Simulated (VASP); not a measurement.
# TaGe2 (P6_222) in VASP: single point with r2SCAN

Aim: the single point of TaGe2 with r2SCAN.

Everything below comes from runs of VASP 6.6.1. Logs are shortened: lines on timing, memory, paths and dates and some standing lists are left out, and cuts for length are marked.

### Step 1. The cell of the first run

Symmetry: P6_222, No. 180, hexagonal system. Conventional cell: a = 4.791 Å, b = 4.791 Å, c = 6.575 Å, α = 90.00°, β = 90.00°, γ = 120.00°. Ta (site symmetry 222) has 10 Ge at 2.60 to 2.80 Å and 4 Ta at 3.25 Å within 3.4 Å. Within 3.4 Å of Ge (site symmetry 2) lie 9 Ge at 2.58 to 3.29 Å and 5 Ta at 2.60 to 2.80 Å.

### Step 2. Single point, r2SCAN

POSCAR

```
TaGe2
1.0
    2.3954446163      4.1490317822      0.0000000000
   -2.3954446163      4.1490317822      0.0000000000
    0.0000000000      0.0000000000      6.5751680319
Ta Ge
3 6
Direct
    0.5000000000      0.5000000000      0.5000000000
    0.5000000000      0.0000000000      0.8333333333
    0.0000000000      0.5000000000      0.1666666667
    0.1629478194      0.1629478194      0.5000000000
    0.8370521806      0.3258956388      0.8333333333
    0.6741043612      0.1629478194      0.1666666667
    0.8370521806      0.8370521806      0.5000000000
    0.1629478194      0.6741043612      0.8333333333
    0.3258956388      0.8370521806      0.1666666667
```

INCAR.step1

```
SYSTEM = TaGe2
  PREC = Accurate
  ENCUT = 520
  ISMEAR = -1
  SIGMA = 0.1
  LREAL = .False.
  LASPH = .True.
  NELM = 100
  NBANDS = 68
  GGA = PE
  ALGO = Normal
  EDIFF = 1E-4
  LWAVE = .True.
  LCHARG = .False.
```

INCAR.step2

```
SYSTEM = TaGe2
  PREC = Accurate
  ENCUT = 520
  EDIFF = 1E-7
  ISMEAR = -1
  SIGMA = 0.1
  LREAL = .False.
  LASPH = .True.
  NELM = 100
  ALGO = Normal
  ISIF = 2
  LWAVE = .False.
  LCHARG = .True.
  METAGGA = R2SCAN
  LMIXTAU = .True.
  LELF = .True.
  LVHAR = .True.
  NBANDS = 68
  ISTART = 1
```

KPOINTS

```
Automatic mesh
0
Gamma
  8 8 5
  0 0 0
```

Potentials or basis: VASP PAW PBE potentials, release 64 (Ta_pv, Ge_d).

On the command line:

```
$ cat potpaw_PBE.64/Ta_pv/POTCAR potpaw_PBE.64/Ge_d/POTCAR > POTCAR
$ cp INCAR.step1 INCAR
$ mpirun -np 1 vasp_std > vasp.out
$ cp INCAR.step2 INCAR
$ mpirun -np 1 vasp_std > vasp.out
```

OUTCAR:

```text
SYSTEM = TaGe2
   PREC = Accurate
   ENCUT = 520
   EDIFF = 1E-7
   ISMEAR = -1
   LREAL = .False.
   LASPH = .True.
   NELM = 100
   ISIF = 2
   METAGGA = R2SCAN
   ISTART = 1

 ion  position               nearest neighbor table
   1  0.500  0.500  0.500-   5 2.60   6 2.60   8 2.60   9 2.60   4 2.75   4 2.75   7 2.75   7 2.75
                             4 2.80   7 2.80   2 3.25   2 3.25   3 3.25   3 3.25
   2  0.500  0.000  0.833-   4 2.60   7 2.60   6 2.60   9 2.60   8 2.75   5 2.75   5 2.75   8 2.75
                             5 2.80   8 2.80   1 3.25   1 3.25   3 3.25   3 3.25
   3  0.000  0.500  0.167-   4 2.60   7 2.60   5 2.60   8 2.60   6 2.75   9 2.75   9 2.75   6 2.75
                             6 2.80   9 2.80   1 3.25   1 3.25   2 3.25   2 3.25
   4  0.163  0.163  0.500-   5 2.58   9 2.58   2 2.60   3 2.60   7 2.70   1 2.75   1 2.75   1 2.80
                             7 2.80   7 2.80
   5  0.837  0.326  0.833-   4 2.58   6 2.58   1 2.60   3 2.60   8 2.70   2 2.75   2 2.75   2 2.80
                             8 2.80   8 2.80
   6  0.674  0.163  0.167-   7 2.58   5 2.58   1 2.60   2 2.60   9 2.70   3 2.75   3 2.75   3 2.80
                             9 2.80   9 2.80
   7  0.837  0.837  0.500-   6 2.58   8 2.58   2 2.60   3 2.60   4 2.70   1 2.75   1 2.75   1 2.80
                             4 2.80   4 2.80
   8  0.163  0.674  0.833-   7 2.58   9 2.58   1 2.60   3 2.60   5 2.70   2 2.75   2 2.75   2 2.80
                             5 2.80   5 2.80
   9  0.326  0.837  0.167-   4 2.58   8 2.58   1 2.60   2 2.60   6 2.70   3 2.75   3 2.75   3 2.80
                             6 2.80   6 2.80

  LATTYP: Found a hexagonal cell.
 ALAT       =     4.7908892326
 C/A-ratio  =     1.3724316536

  Lattice vectors:

 A1 = (   2.3954446163,  -4.1490317822,   0.0000000000)
 A2 = (   2.3954446163,   4.1490317822,   0.0000000000)
 A3 = (   0.0000000000,   0.0000000000,   6.5751680319)

Analysis of symmetry for initial positions (statically):
=====================================================================
 Subroutine PRICEL returns:
 Original cell was already a primitive cell.

 Routine SETGRP: Setting up the symmetry group for a
 hexagonal supercell.

 Subroutine GETGRP returns: Found 12 space group operations
 (whereof  4 operations were pure point group operations)
 out of a pool of 24 trial point group operations.

The static configuration has the point symmetry D_2 .
 The point group associated with its full space group is D_6 .

Analysis of symmetry for dynamics (positions and initial velocities):
=====================================================================
 Subroutine PRICEL returns:
 Original cell was already a primitive cell.

 Routine SETGRP: Setting up the symmetry group for a
 hexagonal supercell.

 Subroutine GETGRP returns: Found 12 space group operations
 (whereof  4 operations were pure point group operations)
 out of a pool of 24 trial point group operations.

The dynamic configuration has the point symmetry D_2 .
 The point group associated with its full space group is D_6 .

 Subroutine INISYM returns: Found 12 space group operations
 (whereof  4 operations are pure point group operations),
 and found     1 'primitive' translations

----------------------------------------------------------------------------------------

                                     Primitive cell

  volume of cell :     130.6982

  direct lattice vectors                    reciprocal lattice vectors
     2.395444616  4.149031782  0.000000000     0.208729518  0.120510043  0.000000000
    -2.395444616  4.149031782  0.000000000    -0.208729518  0.120510043  0.000000000
     0.000000000  0.000000000  6.575168032     0.000000000  0.000000000  0.152087368

  length of vectors
     4.790889233  4.790889233  6.575168032     0.241020087  0.241020087  0.152087368

  position of ions in fractional coordinates (direct lattice)
     0.500000000  0.500000000  0.500000000
     0.500000000  0.000000000  0.833333333
     0.000000000  0.500000000  0.166666667
     0.162947819  0.162947819  0.500000000
     0.837052181  0.325895639  0.833333333
     0.674104361  0.162947819  0.166666667
     0.837052181  0.837052181  0.500000000
     0.162947819  0.674104361  0.833333333
     0.325895639  0.837052181  0.166666667

  ion indices of the primitive-cell ions
   primitive index   ion index
                 1           1
                 2           2
                 3           3
                 4           4
                 5           5
                 6           6
                 7           7
                 8           8
                 9           9

----------------------------------------------------------------------------------------

 KPOINTS: Automatic mesh

Automatic generation of k-mesh.
 Grid dimensions read from file:
 generate k-points for:    8    8    5

 Generating k-lattice:

  Cartesian coordinates                     Fractional coordinates (reciprocal lattice)
     0.026091190  0.015063755  0.000000000     0.125000000  0.000000000  0.000000000
    -0.026091190  0.015063755  0.000000000     0.000000000  0.125000000  0.000000000
     0.000000000  0.000000000  0.030417474     0.000000000  0.000000000  0.200000000

  Length of vectors
     0.030127511  0.030127511  0.030417474

  Shift w.r.t. Gamma in fractional coordinates (k-lattice)
     0.000000000  0.000000000  0.000000000

 Subroutine IBZKPT returns following result:
 ===========================================

 Found     30 irreducible k-points:

 Following reciprocal coordinates:
            Coordinates               Weight
  0.000000  0.000000  0.000000      1.000000
  0.125000  0.000000  0.000000      6.000000
  0.250000  0.000000  0.000000      6.000000
  0.375000  0.000000  0.000000      6.000000
  0.500000  0.000000  0.000000      3.000000
  0.250000  0.125000  0.000000      6.000000
[... 16 lines left out ...]
  0.250000  0.000000  0.400000     12.000000
  0.375000  0.000000  0.400000     12.000000
 [... further k-points ...]
   k-points           NKPTS =     30   k-points in BZ     NKDIM =     30   number of bands    NBANDS=     68
   number of dos      NEDOS =    301   number of ions     NIONS =      9
   total plane-waves  NPLWV =  64800
   dimension x,y,z NGX =    36 NGY =   36 NGZ =   50
   dimension x,y,z NGXF=    72 NGYF=   72 NGZF=  100
   ions per type =               3   6
   NGX,Y,Z   is equivalent  to a cutoff of  12.49, 12.49, 12.64 a.u.
   NGXF,Y,Z  is equivalent  to a cutoff of  24.98, 24.98, 25.28 a.u.
 SYSTEM =  TaGe2
   PREC   = accura    normal or accurate (medium, high low for compatibility)
   ISTART =      1    job   : 0-new  1-cont  2-samecut
   ICHARG =      0    charge: 1-file 2-atom 10-const
   ISPIN  =      1    spin polarized calculation?
   LNONCOLLINEAR =      F non collinear calculations
   LSORBIT =      F    spin-orbit coupling
   LASPH  =      T    aspherical Exc in radial PAW
   ENCUT  =  520.0 eV  38.22 Ry    6.18 a.u.   8.91  8.91 12.23*2*pi/ulx,y,z
   NELM   =    100;   NELMIN=  2; NELMDL=  0     # of ELM steps
   EDIFF  = 0.1E-06   stopping-criterion for ELM
   LREAL  =      F    real-space projection
   EDIFFG = 0.1E-05   stopping-criterion for IOM
   NSW    =      0    number of steps for IOM
   IBRION =     -1    ionic relax: 0-MD 1-quasi-New 2-CG
   NFREE  =      0    steps in history (QN), initial steepest desc. (CG)
   ISIF   =      2    stress and relaxation
   ISYM   =      2    0-nonsym 1-usesym 2-fastsym
   POTIM  = 0.5000    time-step for ionic-motion
   TEBEG  =    0.0;   TEEND  =   0.0 temperature during run
   PSTRESS=    0.0 pullay stress
   NELECT =     117.0000    total number of electrons
   NUPDOWN=      -1.0000    fix difference up-down
   EMIN   =  10.00;   EMAX   =-10.00  energy-range for DOS
   EFERMI =   0.00;   METHOD = LEGACY
   ISMEAR =    -1;   SIGMA  =   0.10  broadening in eV -4-tet -1-fermi 0-gaus
   EFERMI_NEDOS =   21; number of points for ismear=-14 and -15
   IALGO  =     38    algorithm
   IMIX   =      4    mixing-type and parameters
     AMIX     =   0.40;   BMIX     =  1.00
     AMIX_MAG =   1.60;   BMIX_MAG =  1.00
  volume/ion in A,a.u.               =      14.52        98.00
  Fermi-wavevector in a.u.,A,eV,Ry     =   1.577782  2.981575 33.870269  2.489395
  Thomas-Fermi vector in A             =   2.678412
   LORBIT       =      0    0 simple, 1 ext, 2 COOP (PROOUT), +10 PAW based schemes
   METAGGA = R2SCAN    functional components
   LHFCALC =     F    Hartree Fock is set to
   AEXX    =    0.0000 exact exchange contribution
   IVDW    =     0    specifies the selected vdW correction
   LEPSILON=     F    determine dielectric tensor
   LRPA    =     F    only Hartree local field effects (RPA)
 non-spin polarized calculation
  energy-cutoff  :      520.00
  volume of cell :      130.70
 maximum number of plane-waves:      3534
   NGX = 17   NGY = 17   NGZ = 25

 number of electron     116.9999973 magnetization

 Free energy of the ion-electron system (eV)
  ---------------------------------------------------
  ext. energy  EPLUGINS =         0.00000000
  ---------------------------------------------------
  free energy    TOTEN  =      -230.00176047 eV

  energy without entropy =     -229.91477688  energy(sigma->0) =     -229.95826867

 E-fermi :   9.3268     XC(G=0): -14.4013

 val. band max:        9.2980563858   @ k =   0.5000   0.1250   0.0000
 cond. band min:       9.3744566207   @ k =   0.5000   0.1250   0.2000
 fundamental gap:      0.0764002349
 Fermi energy:         9.3268179300

 k-point     1 :       0.0000    0.0000    0.0000
  band No.  band energies     occupation
      1     -26.5850      2.00000
      2     -26.5850      2.00000
      3     -26.5589      2.00000
      4     -26.5002      2.00000
      5     -26.5002      2.00000
      6     -26.4068      2.00000
[... 60 lines left out ...]
     67      13.5108      0.00000
     68      13.7833      0.00000
[... 1631 lines left out ...]
     67      13.1247      0.00000
     68      13.2402      0.00000

 [... further k-points ...]

------------------------ aborting loop because EDIFF is reached ----------------------------------------

  FORCE on cell =-STRESS in cart. coord.  units (eV):
  Direction    XX          YY          ZZ          XY          YZ          ZX
  --------------------------------------------------------------------------------------
  -------------------------------------------------------------------------------------
  Total       16.5122073     16.5122073     16.5725498     -0.0000000      0.0000000      0.0000000
  in kB      202.4165264    202.4165265    203.1562406     -0.0000000      0.0000000      0.0000000
  external PRESSURE =     202.6630978 kB  Pullay stress =       0.0000000 kB

 VOLUME and BASIS-vectors are now :
 -----------------------------------------------------------------------------
  energy-cutoff  :      520.00
  volume of cell :      130.70
      direct lattice vectors                 reciprocal lattice vectors
     2.395444616  4.149031782  0.000000000     0.208729518  0.120510043  0.000000000
    -2.395444616  4.149031782  0.000000000    -0.208729518  0.120510043  0.000000000
     0.000000000  0.000000000  6.575168032     0.000000000  0.000000000  0.152087368

 POSITION                                       TOTAL-FORCE (eV/Angst)
 -----------------------------------------------------------------------------------
      0.00000      4.14903      3.28758        -0.000000     -0.000000      0.000000
      1.19772      2.07452      5.47931        -0.000000     -0.000000      0.000000
     -1.19772      2.07452      1.09586        -0.000000     -0.000000      0.000000
      0.00000      1.35215      3.28758        -0.000000     -0.003621      0.000000
      1.22445      4.82511      5.47931         0.003136     -0.001810     -0.000000
      1.22445      3.47296      1.09586         0.003136      0.001810     -0.000000
      0.00000      6.94591      3.28758        -0.000000      0.003621      0.000000
     -1.22445      3.47296      5.47931        -0.003136      0.001810      0.000000
     -1.22445      4.82511      1.09586        -0.003136     -0.001810      0.000000
 -----------------------------------------------------------------------------------
    total drift:                                0.000000      0.000000      0.000000

  FREE ENERGIE OF THE ION-ELECTRON SYSTEM (eV)
  ---------------------------------------------------
  free  energy   TOTEN  =      -230.0017604720 eV

  energy  without entropy=     -229.9147768770  energy(sigma->0) =     -229.95826867
```

Wall time 13 min (1 thread of Intel Xeon 8259CL, shared host); peak memory 0.39 GiB.

Results:

| Quantity | Value |
| --- | --- |
| Free energy | -230.0018 eV |
| Pressure | 20.3 GPa |
| Largest force | 0.004 eV/Å |
| Band gap on the k mesh | zero (an odd number of electrons rules out a gap without spin polarisation) |

Forces on the atoms (eV/Å):
```
Ta   0.000  0.000  0.000
Ta   0.000  0.000  0.000
Ta   0.000  0.000  0.000
Ge   0.000 -0.004  0.000
Ge   0.003 -0.002  0.000
Ge   0.003  0.002  0.000
Ge   0.000  0.004  0.000
Ge  -0.003  0.002  0.000
Ge  -0.003 -0.002  0.000
```

Levels at points of the mesh, in eV from the Fermi level:
```tsv
k point	band 57	band 58	band 59	band 60	band 61	band 62
(0.00, 0.00, 0.00)	-2.57	-2.57	-1.79	1.09	3.17	3.55
(0.50, 0.00, 0.00)	-0.65	0.08	0.08	0.97	1.09	1.60
```

Caveat: the cell stands under pressure; the PAW data sets were made with another functional, which shifts forces and pressure a little; spin-orbit coupling is left out, which moves the levels of the heavy elements; an odd number of electrons without spin polarisation forces a metal; a magnetic or distorted state may lie lower.

The gap in the log of VASP goes by the Fermi energy; the results here count the filled bands.